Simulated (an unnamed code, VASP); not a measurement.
# MnI2 in two plane-wave programs

One calculation is typed for both programs; each brings its own data sets. How far apart do they land? The cell is taken from a series of runs on this material, whose earlier steps may have relaxed, scaled, displaced or heated it; both programs get it as it stands.

Calculated with the unnamed code; plane waves, with VASP 6.6.1 beside it; HSE06.

## 1. Starting point

Symmetry: P-3m1, No. 164, trigonal system. Conventional cell: a = 4.160 Å, b = 4.160 Å, c = 6.820 Å, α = 90.00°, β = 90.00°, γ = 120.00°. I has 3 Mn at 2.95 Å nearest. Nearest to Mn lie 6 I at 2.95 Å. Farther neighbours and most contacts between anions are not listed.

## 2. The unnamed code: single point, HSE06

The unnamed code runs on its default PAW (the set named soft_2) files.

With cell and atoms fixed, the geometry can't cause a difference; cores, projectors, grids and the points listed under the comparison can.

input.yaml

```yaml
crystal:
  lattice:
    - [4.16, 0.0, 0.0]
    - [-2.08, 3.6026656797, 0.0]
    - [0.0, 0.0, 6.82]
  atoms:
    - { symbol: I, position: [0.6666666667, 0.3333333333, 0.75] }
    - { symbol: I, position: [0.3333333333, 0.6666666667, 0.25] }
    - { symbol: Mn, position: [0.0, 0.0, 0.0], spin: 5.0 }
magnetization:
  spin_polarized: true
kpoints:
  mp_grid: { grid: [3, 3, 2] }
scf:
  lower_state_search: "off"
  occupations: { method: fermi_dirac, width: 0.01 }
hamiltonian:
  xc: hse06
output:
  efg:
    contact_densities: true
    quadrupole_moments_barn: { I: -0.68822, Mn: 0.33 }
  forces: true
```

The run is started by

```sh
dft run input.yaml --threads 2 --pin off --max-ram 5120MiB --backend cpu --events-out ev --progress --plain --runs-dir out
```

Numbers of over 12 decimals in the logs are rounded to 6 here.

Output:

```text
I: output.efg is read without spin–orbit coupling, which moves field gradients at and beside such atoms by some per cent and up to a factor of two; PAW files take it under magnetization.noncollinear and magnetization.spin_orbit
Engine: dft, aarch64-unknown-linux-gnu
Pseudopotentials: kind: paw
Pseudopotential: I, paw, valence charge 17, recommended cutoff 420 eV (normal), I.paw
Pseudopotential: Mn, paw, valence charge 15, recommended cutoff 420 eV (normal), Mn.paw
Functional definition: HSE06
  parameter a = 0.25
  parameter omega = 0.11/bohr
  exchange = pbe_x - a*pbe_x_sr(omega) + a*exact_x_sr(omega)
  correlation = pbe_c
Crystal: 3 atoms, lattice volume = 102.212 Å³
Basis set: ecut = 420 eV, 1973 PW (Γ), exchange–correlation on 60×60×96 points (8 copies of the dense FFT grid, shifted against one another)
Bands: 33, of which v1, the nominal top of the filled ones, is band 25 counted from 1 (24 counted from 0)
Symmetry: 12 space group operations
Space group: P-3m1 (ITA 164), of the structure as read, at distance tolerance 4.7e-5 Å
Magnetic group: BNS 164.85 (UNI 1315), of the structure as read, at distance tolerance 4.7e-5 Å
k-points: 6 of 18
Non-local potential: I, projectors of the file, l = 0: 2, l = 1: 2, l = 2: 2, l = 3: 2
Non-local potential: Mn, projectors of the file, l = 0: 3, l = 1: 2, l = 2: 3, l = 3: 1
PAW form: soft (Blöchl's): semilocal exchange-correlation on the pseudo side does not see the compensation charge
PAW frozen core: I, regenerated for the run's functional, and the local potential with it (the file was generated under x = pbe(κ = 0.804, μ = 0.219515), c = pbe(β = 0.066725))
PAW frozen core: Mn, regenerated for the run's functional, and the local potential with it (the file was generated under x = pbe(κ = 0.804, μ = 0.219515), c = pbe(β = 0.066725))
PAW one-centre angular grid: I, 590 points (default); XC on 96 Gauss nodes
PAW one-centre angular grid: Mn, 590 points (default); XC on 64 Gauss nodes
Initial density: superposition of atomic densities (chi_scale 0.1, normalization cell, long waves kept (reshape's long-wave potential 0.12 eV rms))
Starting moments: Σ|m| = 5 μB on 1 of 3 sites
Initial wavefunctions: pseudopotential atomic-orbital guess
Functional: x = pbe(κ = 0.804, μ = 0.219515), c = pbe(β = 0.066725), warm-up for x = pbe(κ = 0.804, μ = 0.219515) + 0.25 (exact − pbe) at short range (hse, ω = 0.207870 Å⁻¹), c = pbe(β = 0.066725); HSE06 as pw.x's `hse` composes it (authors' and Libxc's form: `xc: wpbeh`)
SCF iter   1: F=—  HF=-18932.952254 eV  |F-HF|=—  |Δ(HF+E_count)|=         —  Δρ=2.89e-1 (↑4.41e-2 ↓2.89e-1)  dr2=1.61e2  dr2_m=1.63e1  M=0.887 μB ∫|m|=1.050 μB  β_m=0.30  ethr=1.00e-1  ⟨swp⟩=7.7  Hψ=1143  notcnv=0
preconditioner: auto → none  [insulator: Δε(μ)=0.082 eV  Ē_g=9.501 eV  σ=0.010 eV  W_gap=0.97  n_scr=22 (ndim 8)  ℏωp=16.8 eV  f_vac=0.076  D(μ)=1.19/eV (n_scr^D=2)]
SCF iter   2: F=—  HF=-18984.773297 eV  |F-HF|=—  |Δ(HF+E_count)|=    5.18e1  Δρ=4.10e-1 (↑4.10e-1 ↓7.57e-2)  dr2=3.97e2  dr2_m=2.80e1  M=0.333 μB ∫|m|=0.363 μB  β_m=0.30  ethr=1.00e-1  ⟨swp⟩=6.5  Hψ=1280  notcnv=0
SCF iter   3: F=—  HF=-18927.921109 eV  |F-HF|=—  |Δ(HF+E_count)|=    5.69e1  Δρ=6.40e-2 (↑6.40e-2 ↓2.34e-2)  dr2=8.52e0  dr2_m=4.56e-1  M=5.000 μB ∫|m|=5.001 μB  β_m=0.30  ethr=1.00e-1  ⟨swp⟩=5.3  Hψ=1216  notcnv=0
SCF iter   4: F=—  HF=-18926.757124 eV  |F-HF|=—  |Δ(HF+E_count)|=    1.16e0  Δρ=4.38e-2 (↑4.38e-2 ↓1.83e-2)  dr2=4.86e0  dr2_m=1.81e-1  M=5.000 μB ∫|m|=5.001 μB  β_m=0.30  ethr=1.74e-2  ⟨swp⟩=2.8  Hψ=814  notcnv=0
Mixer restart at iter 4: flushing history
spin-set hold released at iteration 4 (the charge has settled, or the pull on large starting moments outlasts its swing): the magnetisation degrees of freedom join the quasi-Newton model from the next iteration; the mixer history was flushed
SCF iter   5: F=—  HF=-18925.880556 eV  |F-HF|=—  |Δ(HF+E_count)|=   8.77e-1  Δρ=1.37e-2 (↑1.23e-2 ↓1.37e-2)  dr2=7.69e-1  dr2_m=2.28e-2  M=5.000 μB ∫|m|=5.000 μB  β_m=0.27  ethr=9.91e-3  ⟨swp⟩=4.8  Hψ=1120  notcnv=0  defer=2
SCF iter   6: F=—  HF=-18925.769181 eV  |F-HF|=—  |Δ(HF+E_count)|=   1.11e-1  Δρ=5.03e-3 (↑4.93e-3 ↓5.03e-3)  dr2=7.92e-2  dr2_m=5.80e-3  M=5.000 μB ∫|m|=5.000 μB  β_m=0.36  ethr=1.57e-3  ⟨swp⟩=4.1  Hψ=978  notcnv=0
SCF iter   7: F=—  HF=-18925.783443 eV  |F-HF|=—  |Δ(HF+E_count)|=   1.43e-2  Δρ=3.56e-3 (↑2.30e-3 ↓3.56e-3)  dr2=1.68e-2  dr2_m=3.30e-3  M=5.000 μB ∫|m|=5.000 μB  β_m=0.41  ethr=1.62e-4  ⟨swp⟩=3.2  Hψ=938  notcnv=0
iter 8 solved again at ethr=2.98e-6 eV; its pass at ethr=3.43e-5 eV (dr2=1.46e-3 eV) is discarded
SCF iter   8: F=—  HF=-18925.793470 eV  |F-HF|=—  |Δ(HF+E_count)|=   1.00e-2  Δρ=1.46e-3 (↑7.49e-4 ↓1.46e-3)  dr2=1.45e-3  dr2_m=8.25e-4  M=5.000 μB ∫|m|=5.000 μB  β_m=0.58  ethr=2.98e-6  ⟨swp⟩=3.5  Hψ=1815  notcnv=0  defer=1
[...]
SCF 2 stopped early in 5 iterations: F = -18935.750990 eV  dr2 = 1.79e-5
  Residual-converged pass: ⟨swp⟩=4.0  Hψ=1268  notcnv=0  max |occ|·‖R‖ = 6.5e-6 eV (tolerance 6.7e-6 eV)  dr2=1.97e-5  dr2_m=1.10e-5  dr2_onsite=1.06e-5  max |Δocc| = 0.0e0
  greatest PAW one-centre occupation: 1.006 electrons in one spin orbital (limit 2), on the Mn atom at site 2 (counted from 0), in its partial waves of l = 1
[...]
SCF iter   6: F=—  HF=-18935.749945 eV  |F-HF|=—  |Δ(HF+E_count)|=   1.32e-9  Δρ=7.25e-7 (↑6.64e-7 ↓7.25e-7)  dr2=2.43e-10  dr2_m=3.94e-10  M=5.000 μB ∫|m|=5.007 μB  β_m=0.69  ethr=1.01e-11  ⟨swp⟩=4.2  Hψ=1040  notcnv=0  defer=1
SCF iter   7: F=-18935.749945 eV  HF=-18935.749945 eV  |F-HF|=1.09e-11  |Δ(HF+E_count)|=  5.38e-10  Δρ=2.23e-7 (↑2.23e-7 ↓1.85e-7)  dr2=3.24e-11  dr2_m=3.27e-11  M=5.000 μB ∫|m|=5.007 μB  ethr=1.61e-12 (applied; sched 1.00e-12)  ⟨swp⟩=3.9  Hψ=939  notcnv=0
SCF 3 converged in 7 iterations: F = -18935.749945 eV  dr2 = 3.24e-11
  Residual-converged pass: ⟨swp⟩=3.2  Hψ=802  notcnv=0  max |occ|·‖R‖ = 2.6e-7 eV (tolerance 2.7e-7 eV)  dr2=3.21e-11  dr2_m=3.36e-11  dr2_onsite=3.56e-11  max |Δocc| = 0.0e0
hybrid outer 2: dexx = +4.768e-6 eV, tail = 1.94e-7 eV, Δε = 7.66e-3 eV (about 2.90e-4 eV left of the loop's levels), ΔF = 2.08e-2 eV/Å (tail 3.69e-3)
Exchange kernel: α = 0.2500, screened, ω = 0.2079 Å⁻¹, Wigner–Seitz truncation, v(0) = 987.6773 eV·Å³, q-mesh 3×3×2, nearest image of the exchange supercell L = 12.48 Å, pair-density grid 20×20×30, without the augmentation charges, whose exchange is taken in its separable form by FFT convolution over the k-point mesh (sized by the pseudopotential files, 25×25×48 at the most), smooth part of the exact exchange by density-matrix convolution
Frozen-core exchange: fock
SCF iter   1: F=—  HF=-18935.749944 eV  |F-HF|=—  |Δ(HF+E_count)|=         —  Δρ=2.78e-6 (↑2.78e-6 ↓1.12e-6)  dr2=5.44e-9  dr2_m=2.21e-9  M=5.000 μB ∫|m|=5.007 μB  β_m=0.30  ethr=1.98e-9  ⟨swp⟩=5.5  Hψ=862  notcnv=0
preconditioner: auto → none  [insulator: Δε(μ)=3.391 eV  Ē_g=11.340 eV  σ=0.010 eV  W_gap=1.00  n_scr=22 (ndim 8)  ℏωp=16.8 eV  f_vac=0.103  D(μ)=0.00/eV (n_scr^D=0)]
SCF iter   2: F=—  HF=-18935.749944 eV  |F-HF|=—  |Δ(HF+E_count)|=   5.03e-9  Δρ=2.49e-6 (↑2.49e-6 ↓1.09e-6)  dr2=3.14e-9  dr2_m=2.31e-9  M=5.000 μB ∫|m|=5.007 μB  β_m=0.65  ethr=1.04e-11  ⟨swp⟩=4.4  Hψ=984  notcnv=0  defer=1
SCF iter   3: F=—  HF=-18935.749944 eV  |F-HF|=—  |Δ(HF+E_count)|=  2.11e-10  Δρ=8.09e-7 (↑8.09e-7 ↓3.94e-7)  dr2=9.91e-10  dr2_m=5.48e-11  M=5.000 μB ∫|m|=5.007 μB  β_m=0.60  ethr=6.35e-12  ⟨swp⟩=3.8  Hψ=887  notcnv=0
SCF iter   4: F=-18935.749944 eV  HF=-18935.749944 eV  |F-HF|=3.27e-11  |Δ(HF+E_count)|=  4.37e-10  Δρ=1.42e-7 (↑1.42e-7 ↓1.00e-7)  dr2=4.83e-11  dr2_m=9.20e-12  M=5.000 μB ∫|m|=5.007 μB  ethr=1.93e-12  ⟨swp⟩=3.5  Hψ=825  notcnv=0
SCF 4 converged in 4 iterations: F = -18935.749944 eV  dr2 = 4.83e-11
  Residual-converged pass: ⟨swp⟩=3.2  Hψ=869  notcnv=0  max |occ|·‖R‖ = 2.5e-7 eV (tolerance 2.7e-7 eV)  dr2=4.61e-11  dr2_m=9.11e-12  dr2_onsite=4.54e-12  max |Δocc| = 0.0e0
hybrid outer 3: dexx = +4.236e-9 eV, tail = 1.99e-10 eV, Δε = 2.98e-4 eV (about 1.79e-5 eV left of the loop's levels), ΔF = 4.71e-5 eV/Å (tail 8.84e-5)
this state was not tested for a lower state beside it, because the functional holds exact exchange (a hybrid, or Hartree-Fock), whose exchange loop this test does not read (fock_operator); the stability check (scf.self_checks: high) cannot read this state: a pseudopotential is PAW: the check reads norm-conserving sets alone
hybrid SCF converged: 3 outer / 16 inner (+9 warm-up), last move |dexx| = 4.24e-9 eV, tail = 1.99e-10 eV
Magnetization: 5.0000 μB (27.0000 up, 22.0000 down)
Absolute magnetization: 5.0070 μB (∫|ρ↑−ρ↓|, with the PAW one-centre terms)
Spin contamination: 0.0099 ħ² per cell (⟨S²⟩ above its minimum at these occupations)
Per-site moments (μB) at R_I (Å): [(0.064650, 1.214990), (0.064650, 1.214990), (4.649928, 1.214990)]
Free energy (F): -18935.749944 eV
Frozen-core exchange: fock
Harris-Foulkes:  -18935.749944 eV  (|F-HF|=3.27e-11)
Internal energy: -18935.749944 eV  (E = F + TS)
E sigma→0 (E₀):  -18935.749944 eV
Fermi energy:    7.296922 eV
--- Per-component energies (eV) ---
  E_band       = -1226.169167
  E_kinetic    = 674.157639
  E_local      = -6842.908097  (includes V_loc(G=0)·N_el)
  E_nonlocal   = 74.283393
  E_hartree    = 3266.680435
  E_xc         = -294.000414
  E_vxc        = -316.889978  (∫ρ·V_xc dr)
  E_exx        = -167.398146  (= α·E_x^exact, valence–valence)
  E_paw        = -10856.720609  (= ΣΔE_a)
  E_vpaw       = -1013.376654  (= ΣTr[D̂ρ^β])
  E_aug_tail   = -0.000054  (compensation charges beyond the density's cutoff)
  E_ewald      = -4788.932487
  E_core_change = -0.911605  (= ΣΔE_core)
  E_smearing   = -0.000000  (= −TS)
  E_closure    = 0.000000  (closes the sum)
  Σ components = -18935.749944   (vs F -18935.749944, Δ=-3.64e-12)
--- Forces (eV/Å), atoms counted from 1 ---
  atom   1  I      0.00000000    -0.00000000     0.37631190
  atom   2  I     -0.00000000     0.00000000    -0.37631190
  atom   3  Mn    -0.00000000    -0.00000000     0.00000000
  max |Σ_I F_I| component: 1.11e-16 eV/Å
--- PAW observables at the nuclei: V_zz in 10²¹ V/m², potentials from the cell's mean, atoms counted from 1 ---
  atom   1  I  V_zz =    -0.182736   η = 0.0000   by run symmetry: allowed   C_q = +3.0409 MHz
            electrostatic potential = -8887.628506 V   contact ρ = 1601360.750363 e/Å³   contact ρ_s (e/Å³): all electrons +2.746644, valence +2.678243
  atom   2  I  V_zz =    -0.182736   η = 0.0000   by run symmetry: allowed   C_q = +3.0409 MHz
            electrostatic potential = -8887.628506 V   contact ρ = 1601360.750363 e/Å³   contact ρ_s (e/Å³): all electrons +2.746644, valence +2.678243
  atom   3  Mn V_zz =    +0.173868   η = 0.0000   by run symmetry: allowed   C_q = +1.3874 MHz
            electrostatic potential = -3025.801075 V   contact ρ = 87685.330896 e/Å³   contact ρ_s (e/Å³): all electrons -4.482079, valence +5.737398
--- Band table (eV; the first three rows and the last of 12) ---
  k-point 0 ↑: bands = [... 21 lower, 2.0337, 5.0391, 5.0391, 5.1335, 5.4425, 5.4425, 9.6291]
  k-point 1 ↑: bands = [... 21 lower, 2.7178, 3.4362, 4.8943, 4.8943, 5.6070, 5.6070, 10.9144]
  k-point 2 ↑: bands = [... 21 lower, 2.0150, 2.6891, 3.3248, 3.9464, 5.1227, 5.4714, 10.1514]
  k-point 5 ↓: bands = [... 21 lower, 4.3009, 9.7723, 9.8930, 9.8930, 10.4436, 10.4436, 12.0177]
  guard bands above this table: 5 of the run's 33 bands. The solve was not asked for them (output.publish_guard_bands: true or output.eigenvalues: true publishes all)
```

Wall time 25 s (2 threads of Arm Neoverse V1, shared host); peak memory 0.84 GiB.

Reading the cycles: dr2 is the Hartree energy of the density residual (eV), the measure of convergence; HF is the Harris–Foulkes estimate of the energy, which meets the free energy F at convergence.

[end of part 1 of 2]

[Lines on the potential files, build, host, timing and source positions are cut from VASP's logs without a mark.]

[Logs are printed without paths, hosts, clocks, repeated set-up lines and the standing remarks that a program may print on its own settings, such as how far it seeks lower states.]

[Hosts, paths, dates, database ids (printed as entryN), source tags and the programs' standing remarks are cut or masked in the printed files.]

[VASP runs that did not converge can be left out without a line of their own.]
